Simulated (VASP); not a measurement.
Write the native input for VASP 6.6.1 that does the following.

* Task: single point
* Functional: r2SCAN
* Potentials or basis: VASP PAW PBE potentials, release 64 (Hf_pv, Ti_sv)
* Cutoff: 520 eV
* k mesh: 12 × 12 × 8
* Occupations: gaussian, width 0.05 eV
* Spin: no spin polarisation
* Dipole correction: no
* Further INCAR settings: ALGO = Normal; EDIFF = 1e-06; NBANDS = 18

Crystal: HfTi.

```
Hf Ti
1.0
     3.08615    0.00000    0.00000
    -1.54307    2.67268    0.00000
     0.00000    0.00000    4.82926
Hf Ti
1 1
Cartesian
  1.5431 0.8909 2.4146
  0.0000 1.7818 0.0000
```

The cell comes from a database or a generator and needn't be the stable form of this composition.

The input as run:

POSCAR

```
HfTi
1.0
    3.0861493740      0.0000000000      0.0000000000
   -1.5430746870      2.6726837578      0.0000000000
    0.0000000000      0.0000000000      4.8292610226
Hf Ti
1 1
Direct
    0.6666666667      0.3333333333      0.5000000000
    0.3333333333      0.6666666667      0.0000000000
```

INCAR.step1

```
  PREC = Accurate
  ENCUT = 520
  ISMEAR = 0
  SIGMA = 0.05
  LREAL = F
  LASPH = T
  NELM = 100
  NBANDS = 18
  GGA = PE
  ALGO = Normal
  EDIFF = 1E-4
  LWAVE = T
  LCHARG = F
```

INCAR.step2

```
  PREC = Accurate
  ENCUT = 520
  EDIFF = 1E-6
  ISMEAR = 0
  SIGMA = 0.05
  LREAL = F
  LASPH = T
  NELM = 100
  ALGO = Normal
  ISIF = 2
  LWAVE = F
  LCHARG = T
  METAGGA = R2SCAN
  LMIXTAU = T
  LELF = T
  LVHAR = T
  NBANDS = 18
  ISTART = 1
```

KPOINTS

```
regular mesh
0
Gamma
  12 12 8
```

Potentials or basis: VASP PAW PBE potentials, release 64 (Hf_pv, Ti_sv).

The run is started by

```bash
$ cat potpaw_PBE.64/Hf_pv/POTCAR potpaw_PBE.64/Ti_sv/POTCAR > POTCAR
$ cp INCAR.step1 INCAR
$ mpirun -np 1 vasp_std > vasp.out
$ cp INCAR.step2 INCAR
$ mpirun -np 1 vasp_std > vasp.out
```

Results of the run:

```json
{"Pressure": "0.1 GPa", "Band gap on the k mesh": "none (metal or under the smearing width)"}
```

Caveat: the PAW data sets were made with another functional, which shifts forces and pressure a little.

It took 3.5 min on 1 thread of Intel(R) Xeon(R) Platinum 8259CL CPU @ 2.50GHz (Skylake/Cascade Lake) (shared host), peak memory 0.21 GiB.
